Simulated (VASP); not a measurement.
# ZnPt3 (Pm-3m) in VASP: notebook

ZnPt3 is run at these levels: r2SCAN; tasks: single point.

Program: VASP 6.6.1. These are calculated values, not measurements. Logs are shortened: lines on timing, memory, paths and dates and some standing lists are left out, and cuts for length are marked.

## (1) The cell of the first run

It takes space group Pm-3m (No. 221, cubic). Conventional cell: a = 3.893 Å, b = 3.893 Å, c = 3.893 Å, α = 90.00°, β = 90.00°, γ = 90.00°. Within 3.6 Å of Zn (site symmetry m-3m) lie 12 Pt at 2.75 Å. Pt (site symmetry 4/mmm) has 4 Zn at 2.75 Å and 8 Pt at 2.75 Å within 3.6 Å.

## (2) Single point, r2SCAN

File POSCAR:

```
ZnPt3
1.0
    3.8930000000      0.0000000000      0.0000000000
    0.0000000000      3.8930000000      0.0000000000
    0.0000000000      0.0000000000      3.8930000000
Zn Pt
1 3
Direct
    0.0000000000      0.0000000000      0.0000000000
    0.0000000000      0.5000000000      0.5000000000
    0.5000000000      0.0000000000      0.5000000000
    0.5000000000      0.5000000000      0.0000000000
```

File INCAR.step1:

```
ALGO = Normal ; EDIFF = 1E-5
ENCUT = 550 ; GGA = PE
GGA_COMPAT = False ; ISMEAR = 1
LASPH = True ; LCHARG = False
LREAL = False ; LWAVE = True
NBANDS = 29 ; NELM = 120
PREC = Accurate ; SIGMA = 0.1
```

File INCAR.step2:

```
ALGO = Normal ; EDIFF = 1E-6
ENCUT = 550 ; GGA_COMPAT = False
ISIF = 2 ; ISMEAR = 1
ISTART = 1 ; LASPH = True
LCHARG = False ; LMIXTAU = True
LREAL = False ; LWAVE = False
METAGGA = R2SCAN ; NBANDS = 29
NELM = 120 ; PREC = Accurate
SIGMA = 0.1
```

File KPOINTS:

```
k-points
0
Gamma
  6 6 6
```

Potentials or basis: VASP PAW PBE potentials, release 64 (Zn, Pt).

Started as:

```console
$ cat potpaw_PBE.64/Zn/POTCAR potpaw_PBE.64/Pt/POTCAR > POTCAR
$ cp INCAR.step1 INCAR
$ mpirun -np 1 vasp_std > vasp.out
$ cp INCAR.step2 INCAR
$ mpirun -np 1 vasp_std > vasp.out
```

OUTCAR:

```text
EDIFF = 1E-6
   ENCUT = 550
   ISIF = 2
   ISMEAR = 1
   ISTART = 1
   LASPH = True
   LREAL = False
   METAGGA = R2SCAN
   NELM = 120
   PREC = Accurate

 ion  position               nearest neighbor table
   1  0.000  0.000  0.000-   2 2.75   3 2.75   4 2.75   2 2.75   3 2.75   2 2.75   4 2.75   2 2.75
                             3 2.75   4 2.75   3 2.75   4 2.75
   2  0.000  0.500  0.500-   1 2.75   3 2.75   4 2.75   1 2.75   4 2.75   1 2.75   3 2.75   1 2.75
                             3 2.75   4 2.75   4 2.75   3 2.75
   3  0.500  0.000  0.500-   1 2.75   2 2.75   4 2.75   1 2.75   4 2.75   2 2.75   4 2.75   4 2.75
                             1 2.75   2 2.75   1 2.75   2 2.75
   4  0.500  0.500  0.000-   1 2.75   2 2.75   3 2.75   2 2.75   3 2.75   1 2.75   3 2.75   3 2.75
                             1 2.75   2 2.75   2 2.75   1 2.75

  LATTYP: Found a simple cubic cell.
 ALAT       =     3.8930000000

  Lattice vectors:

 A1 = (   3.8930000000,   0.0000000000,   0.0000000000)
 A2 = (   0.0000000000,   3.8930000000,   0.0000000000)
 A3 = (   0.0000000000,   0.0000000000,   3.8930000000)

Analysis of symmetry for initial positions (statically):
=====================================================================
 Subroutine PRICEL returns:
 Original cell was already a primitive cell.

 Routine SETGRP: Setting up the symmetry group for a
 simple cubic supercell.

 Subroutine GETGRP returns: Found 48 space group operations
 (whereof 48 operations were pure point group operations)
 out of a pool of 48 trial point group operations.

The static configuration has the point symmetry O_h .

Analysis of symmetry for dynamics (positions and initial velocities):
=====================================================================
 Subroutine PRICEL returns:
 Original cell was already a primitive cell.

 Routine SETGRP: Setting up the symmetry group for a
 simple cubic supercell.

 Subroutine GETGRP returns: Found 48 space group operations
 (whereof 48 operations were pure point group operations)
 out of a pool of 48 trial point group operations.

The dynamic configuration has the point symmetry O_h .

 Subroutine INISYM returns: Found 48 space group operations
 (whereof 48 operations are pure point group operations),
 and found     1 'primitive' translations

----------------------------------------------------------------------------------------

                                     Primitive cell

  volume of cell :      59.0002

  direct lattice vectors                    reciprocal lattice vectors
     3.893000000  0.000000000  0.000000000     0.256871307  0.000000000  0.000000000
     0.000000000  3.893000000  0.000000000     0.000000000  0.256871307  0.000000000
     0.000000000  0.000000000  3.893000000     0.000000000  0.000000000  0.256871307

  length of vectors
     3.893000000  3.893000000  3.893000000     0.256871307  0.256871307  0.256871307

  position of ions in fractional coordinates (direct lattice)
     0.000000000  0.000000000  0.000000000
     0.000000000  0.500000000  0.500000000
     0.500000000  0.000000000  0.500000000
     0.500000000  0.500000000  0.000000000

  ion indices of the primitive-cell ions
   primitive index   ion index
                 1           1
                 2           2
                 3           3
                 4           4

----------------------------------------------------------------------------------------

 KPOINTS: k-points

Automatic generation of k-mesh.
 Grid dimensions read from file:
 generate k-points for:    6    6    6

 Generating k-lattice:

  Cartesian coordinates                     Fractional coordinates (reciprocal lattice)
     0.042811885  0.000000000  0.000000000     0.166666667  0.000000000  0.000000000
     0.000000000  0.042811885  0.000000000     0.000000000  0.166666667  0.000000000
     0.000000000  0.000000000  0.042811885     0.000000000  0.000000000  0.166666667

  Length of vectors
     0.042811885  0.042811885  0.042811885

  Shift w.r.t. Gamma in fractional coordinates (k-lattice)
     0.000000000  0.000000000  0.000000000

 Subroutine IBZKPT returns following result:
 ===========================================

 Found     20 irreducible k-points:

 Following reciprocal coordinates:
            Coordinates               Weight
  0.000000  0.000000  0.000000      1.000000
  0.166667  0.000000  0.000000      6.000000
  0.333333  0.000000  0.000000      6.000000
  0.500000  0.000000  0.000000      3.000000
  0.166667  0.166667  0.000000     12.000000
  0.333333  0.166667  0.000000     24.000000
[... 12 lines left out ...]
  0.500000  0.500000  0.333333      6.000000
  0.500000  0.500000  0.500000      1.000000
   k-points           NKPTS =     20   k-points in BZ     NKDIM =     20   number of bands    NBANDS=     29
   number of dos      NEDOS =    301   number of ions     NIONS =      4
   total plane-waves  NPLWV =  27000
   dimension x,y,z NGX =    30 NGY =   30 NGZ =   30
   dimension x,y,z NGXF=    60 NGYF=   60 NGZF=   60
   ions per type =               1   3
   NGX,Y,Z   is equivalent  to a cutoff of  12.81, 12.81, 12.81 a.u.
   NGXF,Y,Z  is equivalent  to a cutoff of  25.62, 25.62, 25.62 a.u.
 SYSTEM =  unknown system
   PREC   = accura    normal or accurate (medium, high low for compatibility)
   ISTART =      1    job   : 0-new  1-cont  2-samecut
   ICHARG =      0    charge: 1-file 2-atom 10-const
   ISPIN  =      1    spin polarized calculation?
   LNONCOLLINEAR =      F non collinear calculations
   LSORBIT =      F    spin-orbit coupling
   LASPH  =      T    aspherical Exc in radial PAW
   ENCUT  =  550.0 eV  40.42 Ry    6.36 a.u.   7.44  7.44  7.44*2*pi/ulx,y,z
   NELM   =    120;   NELMIN=  2; NELMDL=  0     # of ELM steps
   EDIFF  = 0.1E-05   stopping-criterion for ELM
   LREAL  =      F    real-space projection
   EDIFFG = 0.1E-04   stopping-criterion for IOM
   NSW    =      0    number of steps for IOM
   IBRION =     -1    ionic relax: 0-MD 1-quasi-New 2-CG
   NFREE  =      0    steps in history (QN), initial steepest desc. (CG)
   ISIF   =      2    stress and relaxation
   ISYM   =      2    0-nonsym 1-usesym 2-fastsym
   POTIM  = 0.5000    time-step for ionic-motion
   TEBEG  =    0.0;   TEEND  =   0.0 temperature during run
   PSTRESS=    0.0 pullay stress
   NELECT =      42.0000    total number of electrons
   NUPDOWN=      -1.0000    fix difference up-down
   EMIN   =  10.00;   EMAX   =-10.00  energy-range for DOS
   EFERMI =   0.00;   METHOD = LEGACY
   ISMEAR =     1;   SIGMA  =   0.10  broadening in eV -4-tet -1-fermi 0-gaus
   EFERMI_NEDOS =   21; number of points for ismear=-14 and -15
   IALGO  =     38    algorithm
   IMIX   =      4    mixing-type and parameters
     AMIX     =   0.40;   BMIX     =  1.00
     AMIX_MAG =   1.60;   BMIX_MAG =  1.00
  volume/ion in A,a.u.               =      14.75        99.54
  Fermi-wavevector in a.u.,A,eV,Ry     =   1.461751  2.762310 29.071803  2.136717
  Thomas-Fermi vector in A             =   2.578046
   LORBIT       =      0    0 simple, 1 ext, 2 COOP (PROOUT), +10 PAW based schemes
   METAGGA = R2SCAN    functional components
   LHFCALC =     F    Hartree Fock is set to
   AEXX    =    0.0000 exact exchange contribution
   IVDW    =     0    specifies the selected vdW correction
   LEPSILON=     F    determine dielectric tensor
   LRPA    =     F    only Hartree local field effects (RPA)
 non-spin polarized calculation
 Methfessel and Paxton  Order N= 1 SIGMA  =   0.10
  energy-cutoff  :      550.00
  volume of cell :       59.00
 maximum number of plane-waves:      1755
 NGX is ok and might be reduce to    30
   NGX = 15   NGY = 15   NGZ = 15

 number of electron      41.9999962 magnetization

 Free energy of the ion-electron system (eV)
  ---------------------------------------------------
  ext. energy  EPLUGINS =         0.00000000
  ---------------------------------------------------
  free energy    TOTEN  =      -164.84046947 eV

  energy without entropy =     -164.83449966  energy(sigma->0) =     -164.83847953

 E-fermi :   9.0246     XC(G=0): -14.2854

 val. band max:        8.9831767021   @ k =   0.3333   0.3333   0.1667
 cond. band min:       9.0273088228   @ k =   0.3333   0.1667   0.1667
 fundamental gap:      0.0441321207
 Fermi energy:         9.0246046278

 k-point     1 :       0.0000    0.0000    0.0000
  band No.  band energies     occupation
      1      -1.4400      2.00000
      2       1.2812      2.00000
      3       1.2812      2.00000
      4       1.4997      2.00000
      5       1.4997      2.00000
      6       1.4997      2.00000
[... 21 lines left out ...]
     28      19.6101      0.00000
     29      19.6101      0.00000

 k-point     2 :       0.1667    0.0000    0.0000
  band No.  band energies     occupation
      1      -1.0722      2.00000
      2       1.3708      2.00000
      3       1.3981      2.00000
      4       1.5590      2.00000
      5       1.5960      2.00000
      6       1.5960      2.00000
[... 21 lines left out ...]
     28      19.7040      0.00000
     29      19.7040      0.00000

 k-point     3 :       0.3333    0.0000    0.0000
  band No.  band energies     occupation
      1      -0.0421      2.00000
      2       1.5332      2.00000
      3       1.6237      2.00000
      4       1.6865      2.00000
      5       1.8134      2.00000
      6       1.8134      2.00000
[... 21 lines left out ...]
     28      18.5260      0.00000
     29      19.5779      0.00000

 k-point     4 :       0.5000    0.0000    0.0000
  band No.  band energies     occupation
      1       1.2018      2.00000
      2       1.2636      2.00000
      3       1.7304      2.00000
      4       1.7555      2.00000
      5       1.9391      2.00000
      6       1.9391      2.00000
[... 469 lines left out ...]
     28      17.0521      0.00000
     29      24.0625      0.00000

 k-point    19 :       0.5000    0.5000    0.3333
  band No.  band energies     occupation
      1       1.2945      2.00000
      2       1.3065      2.00000
      3       1.3065      2.00000
      4       1.6572      2.00000
      5       2.0079      2.00000
      6       2.0588      2.00000
[... 21 lines left out ...]
     28      15.5079      0.00000
     29      24.2814      0.00000

 k-point    20 :       0.5000    0.5000    0.5000
  band No.  band energies     occupation
      1       1.1756      2.00000
      2       1.1756      2.00000
      3       1.1756      2.00000
      4       1.4293      2.00000
      5       2.0359      2.00000
      6       2.0359      2.00000
[... 21 lines left out ...]
     28      14.3374      0.00000
     29      24.9865      0.00000

------------------------ aborting loop because EDIFF is reached ----------------------------------------

  FORCE on cell =-STRESS in cart. coord.  units (eV):
  Direction    XX          YY          ZZ          XY          YZ          ZX
  --------------------------------------------------------------------------------------
  -------------------------------------------------------------------------------------
  Total        0.3592478      0.3592478      0.3592478      0.0000000      0.0000000      0.0000000
  in kB        9.7555428      9.7555428      9.7555428      0.0000000      0.0000000      0.0000000
  external PRESSURE =       9.7555428 kB  Pullay stress =       0.0000000 kB

 VOLUME and BASIS-vectors are now :
 -----------------------------------------------------------------------------
  energy-cutoff  :      550.00
  volume of cell :       59.00
      direct lattice vectors                 reciprocal lattice vectors
     3.893000000  0.000000000  0.000000000     0.256871307  0.000000000  0.000000000
     0.000000000  3.893000000  0.000000000     0.000000000  0.256871307  0.000000000
     0.000000000  0.000000000  3.893000000     0.000000000  0.000000000  0.256871307

 POSITION                                       TOTAL-FORCE (eV/Angst)
 -----------------------------------------------------------------------------------
      0.00000      0.00000      0.00000         0.000000      0.000000      0.000000
      0.00000      1.94650      1.94650         0.000000      0.000000      0.000000
      1.94650      0.00000      1.94650         0.000000      0.000000      0.000000
      1.94650      1.94650      0.00000         0.000000      0.000000      0.000000
 -----------------------------------------------------------------------------------
    total drift:                               -0.000000      0.000000     -0.000000

  FREE ENERGIE OF THE ION-ELECTRON SYSTEM (eV)
  ---------------------------------------------------
  free  energy   TOTEN  =      -164.8404694697 eV

  energy  without entropy=     -164.8344996599  energy(sigma->0) =     -164.83847953
```

Run time: 2.2 min. Hardware: 1 thread of AMD EPYC 7R43 (Zen 3), shared host; peak memory 0.16 GiB.

Results:

* Free energy: -164.8405 eV
* Pressure: 1.0 GPa
* Band gap on the k mesh: zero (bands 21 and 22 overlap by 1.11 eV)

Levels at points of the mesh, in eV from the Fermi level:
| k point | band 17 | band 18 | band 19 | band 20 | band 21 | band 22 | band 23 | band 24 | band 25 | band 26 |
| --- | --- | --- | --- | --- | --- | --- | --- | --- | --- | --- |
| (0.00, 0.00, 0.00) | -0.85 | 0.25 | 0.79 | 0.79 | 0.79 | 1.29 | 1.29 | 1.29 | 7.40 | 8.53 |
| (0.50, 0.00, 0.00) | -2.43 | -2.03 | -2.03 | -1.85 | -0.74 | 0.80 | 5.54 | 7.34 | 7.34 | 7.40 |
| (0.50, 0.50, 0.00) | -2.56 | -2.50 | -1.61 | -1.47 | -1.46 | 0.13 | 2.09 | 2.09 | 8.66 | 10.86 |
| (0.50, 0.50, 0.50) | -1.40 | -1.06 | -1.06 | -1.06 | -0.15 | 0.30 | 0.30 | 0.30 | 4.75 | 5.31 |

Caveat: the PAW data sets were made with another functional, which shifts forces and pressure a little; spin-orbit coupling is left out, which moves the levels of the heavy elements.

## (3) Single point, r2SCAN

POSCAR is that of step 2.

File INCAR.step1:

```
SYSTEM = ZnPt3
PREC = Accurate
ENCUT = 550
ISMEAR = 1
SIGMA = 0.1
LREAL = .FALSE.
LASPH = .TRUE.
NELM = 120
NBANDS = 29
GGA = PE
ALGO = Normal
EDIFF = 1E-5
LWAVE = .TRUE.
LCHARG = .FALSE.
GGA_COMPAT = .FALSE.
```

File INCAR.step2:

```
SYSTEM = ZnPt3
PREC = Accurate
ENCUT = 550
EDIFF = 1E-6
ISMEAR = 1
SIGMA = 0.1
LREAL = .FALSE.
LASPH = .TRUE.
NELM = 120
ALGO = Normal
ISIF = 2
LWAVE = .FALSE.
LCHARG = .FALSE.
METAGGA = R2SCAN
LMIXTAU = .TRUE.
NBANDS = 29
ISTART = 1
GGA_COMPAT = .FALSE.
```

File KPOINTS:

```
regular mesh
0
G
  6 6 6
  0 0 0
```

Potentials or basis: VASP PAW PBE potentials, release 64 (Zn, Pt).

Started as:

```console
$ cat potpaw_PBE.64/Zn/POTCAR potpaw_PBE.64/Pt/POTCAR > POTCAR
$ cp INCAR.step1 INCAR
$ mpirun -np 1 vasp_std > vasp.out
$ cp INCAR.step2 INCAR
$ mpirun -np 1 vasp_std > vasp.out
```

Run time: 2.2 min. Hardware: 1 thread of AMD EPYC 7R43 (Zen 3), shared host; peak memory 0.16 GiB.

Results (log left out):

```
Free energy            : -164.8405 eV
Pressure               : 1.0 GPa
Band gap on the k mesh : zero (bands 21 and 22 overlap by 1.11 eV)
```

Levels at points of the mesh, in eV from the Fermi level:
| k point | band 17 | band 18 | band 19 | band 20 | band 21 | band 22 | band 23 | band 24 | band 25 | band 26 |
| --- | --- | --- | --- | --- | --- | --- | --- | --- | --- | --- |
| (0.00, 0.00, 0.00) | -0.85 | 0.25 | 0.79 | 0.79 | 0.79 | 1.29 | 1.29 | 1.29 | 7.40 | 8.53 |
| (0.50, 0.00, 0.00) | -2.43 | -2.03 | -2.03 | -1.85 | -0.74 | 0.80 | 5.54 | 7.34 | 7.34 | 7.40 |
| (0.50, 0.50, 0.00) | -2.56 | -2.50 | -1.61 | -1.47 | -1.46 | 0.13 | 2.09 | 2.09 | 8.66 | 10.86 |
| (0.50, 0.50, 0.50) | -1.40 | -1.06 | -1.06 | -1.06 | -0.15 | 0.30 | 0.30 | 0.30 | 4.75 | 5.31 |

Caveat: the PAW data sets were made with another functional, which shifts forces and pressure a little; spin-orbit coupling is left out, which moves the levels of the heavy elements.
